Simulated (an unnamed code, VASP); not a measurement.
# PtS in two plane-wave programs

Aim: how closely do two programs agree when they are given the same cell, functional and k mesh? The cell is taken from a series of runs on this material, whose earlier steps may have relaxed, scaled, displaced or heated it; both programs get it as it stands.

Program: the unnamed code. Level of theory: plane waves, with VASP 6.6.1 beside it; r2SCAN with rVV10. Results are calculated unless marked as measured.

### Step 1. The starting structure

The structure is tetragonal, space group P4_2/mmc (No. 131). Conventional cell: a = 3.494 Å, b = 3.494 Å, c = 6.116 Å, α = 90.00°, β = 90.00°, γ = 90.00°. Nearest to Pt lie 4 S at 2.32 Å. Nearest to S lie 4 Pt at 2.32 Å. Farther neighbours and most contacts between anions are not listed.

### Step 2. The unnamed code: relaxation of cell and atoms, r2SCAN with rVV10

The unnamed code runs on its default PAW (the set named soft_2) files.

The relaxed volume is the usual yardstick between codes: in a stiff, nearly cubic crystal its relative difference is about their pressure difference at one cell divided by the bulk modulus.

The input, input.yaml:

```yaml
crystal:
  lattice:
    - [3.49446173, 0.0, 0.0]
    - [0.0, 3.49446173, 0.0]
    - [0.0, 0.0, 6.11629389]
  atoms:
    - { symbol: Pt, position: [0.5, 0.0, 0.5] }
    - { symbol: Pt, position: [0.0, 0.5, 0.0] }
    - { symbol: S, position: [0.0, 0.0, 0.75] }
    - { symbol: S, position: [0.0, 0.0, 0.25] }
kpoints:
  mp_grid: { grid: [8, 8, 6] }
hamiltonian:
  xc: r2scan
  dispersion: rvv10
scf:
  occupations: { method: gaussian, width: 0.02 }
output:
  forces: true
  stress: true
  eigenvalues: true
relax:
  adjacent_minimum: "off"
  f_tol: 0.005
  max_steps: 60
  cell: { stress_tol: 0.03 }
```

On the command line:

```bash
dft run input.yaml --threads 4 --pin off --max-ram 8192MiB --backend cpu --events-out ev --progress --plain --runs-dir out
```

Numbers of over 12 decimals in the logs are rounded to 6 here.

Log:

```text
Engine: dft, x86_64-unknown-linux-gnu
Pseudopotentials: kind: paw
Pseudopotential: Pt, paw, valence charge 18, recommended cutoff 500 eV (meta_gga), Pt.paw
Pseudopotential: S, paw, valence charge 6, recommended cutoff 500 eV (meta_gga), S.paw
Functional definition: r2SCAN+rVV10
  parameter k0 = 0.174
  parameter k1 = 0.065
  parameter a1 = 4.9479
  exchange = r2scan_x(k0 = k0, k1 = k1, a1 = a1)
  correlation = r2scan_c + rvv10(11.95, 0.0093)
Crystal: 4 atoms, lattice volume = 74.688 Å³
Basis set: ecut = 500 eV, 1871 PW (Γ), exchange–correlation on 120×120×200 points (64 copies of the dense FFT grid, shifted against one another)
Bands: 29, of which v1, the nominal top of the filled ones, is band 24 counted from 1 (23 counted from 0)
Symmetry: 16 space group operations
Space group: P42/mmc (ITA 131), of the structure as read, at distance tolerance 4.2e-5 Å
k-points: 60 of 384
Non-local potential: Pt, projectors of the file, l = 0: 3, l = 1: 2, l = 2: 2, l = 3: 1
Non-local potential: S, projectors of the file, l = 0: 2, l = 1: 2, l = 2: 2
PAW form: soft (Blöchl's): semilocal exchange-correlation on the pseudo side does not see the compensation charge
rVV10 density: all electrons in the spheres
PAW frozen core: Pt, regenerated for the run's functional (the file was generated under x = pbe(κ = 0.804, μ = 0.219515), c = pbe(β = 0.066725))
PAW frozen core: S, regenerated for the run's functional (the file was generated under x = pbe(κ = 0.804, μ = 0.219515), c = pbe(β = 0.066725))
PAW one-centre angular grid: Pt, 590 points (default); XC on 160 Gauss nodes
PAW one-centre angular grid: S, 302 points (default); XC on 160 Gauss nodes
Initial density: superposition of atomic densities (neutral atoms: chi_scale 0, normalization atom), corrected by the library's trained network
Initial wavefunctions: pseudopotential atomic-orbital guess
Functional: x = r2scan, c = r2scan + rvv10(b = 11.95, C = 0.0093); τ floored in thin density (d = 2e-4 eV/Å³)
SCF iter   1: F=—  HF=-26880.209253 eV  |F-HF|=—  |Δ(HF+E_count)|=         —  Δρ=8.82e-3  dr2=6.21e-2  dr2_τ=1.25e-1  ethr=1.77e-3  ⟨swp⟩=6.2  Hψ=7825  notcnv=0
preconditioner: auto → none  [insulator: Δε(μ)=0.797 eV  Ē_g=9.337 eV  σ=0.020 eV  W_gap=1.00  n_scr=16 (ndim 8)  ℏωp=24.3 eV  f_vac=0.014  D(μ)=0.00/eV (n_scr^D=0)  ε∞_Penn≈7.8]
SCF iter   2: F=—  HF=-26880.246200 eV  |F-HF|=—  |Δ(HF+E_count)|=   3.69e-2  Δρ=6.80e-3  dr2=3.45e-2  dr2_τ=7.30e-3  ethr=1.29e-4  ⟨swp⟩=3.0  Hψ=3578  notcnv=0  defer=60
SCF iter   3: F=—  HF=-26880.239345 eV  |F-HF|=—  |Δ(HF+E_count)|=   6.85e-3  Δρ=3.11e-3  dr2=1.71e-3  dr2_τ=2.80e-4  ethr=7.19e-5  ⟨swp⟩=2.0  Hψ=2748  notcnv=0  defer=60
SCF iter   4: F=—  HF=-26880.240473 eV  |F-HF|=—  |Δ(HF+E_count)|=   1.13e-3  Δρ=5.62e-4  dr2=9.57e-5  dr2_τ=2.32e-5  ethr=3.56e-6  ⟨swp⟩=2.5  Hψ=2665  notcnv=0  defer=60
SCF iter   5: F=—  HF=-26880.240508 eV  |F-HF|=—  |Δ(HF+E_count)|=   3.58e-5  Δρ=5.91e-5  dr2=1.08e-6  dr2_τ=1.53e-7  ethr=1.99e-7  ⟨swp⟩=2.2  Hψ=2640  notcnv=0  defer=60
SCF iter   6: F=-26880.240509 eV  HF=-26880.240509 eV  |F-HF|=4.44e-8  |Δ(HF+E_count)|=   5.00e-7  Δρ=1.42e-5  dr2=6.10e-8  dr2_τ=2.85e-8  ethr=2.08e-10  ⟨swp⟩=9.8  Hψ=8690  notcnv=0
SCF 1 converged in 6 iterations: F = -26880.240509 eV  dr2 = 6.10e-8
  greatest PAW one-centre occupation: 1.000 electrons in one spin orbital (limit 2), on the Pt atom at site 1 (counted from 0), in its partial waves of l = 0
relax step   1: F+E_penalty+E_count = -26880.24050900 eV  Δ(F+E_penalty+E_count) = +0.000e0 eV  max|allowed force component| = 8.327e-17 eV/Å  Δτ_max = 0.0000 Å  P = -1.595 GPa  Ω = 74.688 Å³  (6 SCF iters, dr2 threshold 1.00e-7 eV, accepted)
[...]
relax step   2: F+E_penalty+E_count = -26880.24500047 eV  Δ(F+E_penalty+E_count) = -4.491e-3 eV  max|allowed force component| = 8.327e-17 eV/Å  Δτ_max = 0.0000 Å  P = +0.229 GPa  Ω = 73.640 Å³  energy of the carried Pulay correction = +2.829e-4 eV  (6 SCF iters, dr2 threshold 4.00e-7 eV, accepted)
[...]
relax step   3: F+E_penalty+E_count = -26880.24524241 eV  Δ(F+E_penalty+E_count) = -2.419e-4 eV  max|allowed force component| = 4.575e-29 eV/Å  Δτ_max = 0.0000 Å  P = -0.009 GPa  Ω = 73.814 Å³  energy of the carried Pulay correction = +2.389e-4 eV  (5 SCF iters, dr2 threshold 2.81e-7 eV, accepted)
[...]
relax step   4: F+E_penalty+E_count = -26880.24501473 eV  Δ(F+E_penalty+E_count) = +2.277e-4 eV  max|allowed force component| = 4.201e-29 eV/Å  Δτ_max = 0.0000 Å  P = -0.010 GPa  Ω = 73.814 Å³  stress off target by 1.33e-2 GPa  SCF on the basis re-selected at this cell (its energy is not comparable with the rows above)  (5 SCF iters)
basis re-selected at this cell: Δ(F+E_penalty+E_count) = +2.277e-4 eV, ΔP = -0.001 GPa vs the last step (what re-selecting the basis moved, of the pressure what is left beyond the Pulay correction that the steps carried, after the strain that the cell walked since its last selection, with what the two solves' SCF thresholds leave and, on support functions, any second-order correction that the steps lacked; it is no m [...]
SCF converged after 5 iterations
Free energy (F): -26880.245015 eV
Harris-Foulkes:  -26880.245015 eV  (|F-HF|=2.91e-11)
Internal energy: -26880.245015 eV  (E = F + TS)
E sigma→0 (E₀):  -26880.245015 eV
Fermi energy:    12.563286 eV
--- Per-component energies (eV) ---
  E_band       = -621.584832
  E_kinetic    = 1494.384596
  E_local      = -4840.158222  (includes V_loc(G=0)·N_el)
  E_nonlocal   = 458.584598
  E_hartree    = 1843.120148
  E_xc         = -677.987211
  E_vxc        = -866.060298  (∫ρ·V_xc dr)
  E_paw        = -20179.275929  (= ΣΔE_a)
  E_vpaw       = -607.015901  (= ΣTr[D̂ρ^β])
  E_aug_tail   = 0.000231  (compensation charges beyond the density's cutoff)
  E_vtau       = 52.439730  (kinetic-family band-sum trace: ∫τ·v_τ [+ j·A + Jᵃ·Aᵃ] dr)
  E_ewald      = -4978.230703
  E_core_change = -0.682522  (= ΣΔE_core)
  E_smearing   = -0.000000  (= −TS)
  E_closure    = 0.000000  (closes the sum)
  Σ components = -26880.245015   (vs F -26880.245015, Δ=0.00e0)
--- Forces (eV/Å), atoms counted from 1 ---
  atom   1  Pt     0.00000000     0.00000000     0.00000000
  atom   2  Pt     0.00000000     0.00000000     0.00000000
  atom   3  S      0.00000000     0.00000000     0.00000000
  atom   4  S      0.00000000     0.00000000     0.00000000
  max |Σ_I F_I| component: 5.60e-29 eV/Å
--- Stress (GPa, compression-positive) ---
       -0.008635       0.000000       0.000000
        0.000000      -0.008635       0.000000
        0.000000       0.000000      -0.013332
  P = ⅓ Tr σ = -0.0102 GPa (-0.102 kbar)
--- Band table (eV; the first three rows and the last of 60) ---
  k-point 0: bands = [... 20 lower, 9.9725, 10.1769, 10.2900, 10.6526, 15.9463, 15.9463, 16.4075, 17.9112, ... 1 higher]
  k-point 1: bands = [... 20 lower, 10.2677, 10.4693, 10.5282, 10.5282, 15.4524, 15.4524, 16.7851, 18.0753, ... 1 higher]
  k-point 2: bands = [... 20 lower, 10.1222, 10.2076, 11.3769, 11.3769, 14.4987, 14.4987, 17.6249, 18.4468, ... 1 higher]
  k-point 59: bands = [... 20 lower, 11.0438, 11.0438, 11.9415, 11.9415, 14.2538, 14.2538, 15.8210, 15.8210, ... 1 higher]
--- Relaxed structure (3 steps of the walk, 3 accepted, 1 SCFs on fresh bases) ---
  F+E_penalty+E_count = -26880.24501473 eV   max|allowed force component| = 4.201e-29 eV/Å   (the final SCF, on the basis selected at the relaxed cell)
  cell:  # Å, volume = 73.8137 Å³
    - [3.473886, 0.0, 0.0]
    - [0.0, 3.473886, 0.0]
    - [0.0, 0.0, 6.116543]
  atoms:
    - { symbol: Pt, position: [0.5, 0, 0.500000] }
    - { symbol: Pt, position: [0, 0.5, 0] }
    - { symbol: S, position: [0, 0, 0.75] }
    - { symbol: S, position: [0, 0, 0.250000] }
```

The job ended after 10 s (4 threads of Intel Xeon 6975P-C (Granite Rapids), shared host; peak memory 0.75 GiB).

The column dr2 measures how far the density is from self-consistency, as an energy; F and HF (Harris–Foulkes) agree once it is small.

(Part 1 of 2 ends here.)

[Lines on the potential files, build, host, timing and source positions are cut from VASP's logs without a mark.]

[Logs are printed without paths, hosts, clocks, repeated set-up lines and the standing remarks that a program may print on its own settings, such as how far it seeks lower states.]

[Hosts, paths, dates, database ids (printed as entryN), source tags and the programs' standing remarks are cut or masked in the printed files.]

[VASP runs that did not converge can be left out without a line of their own.]
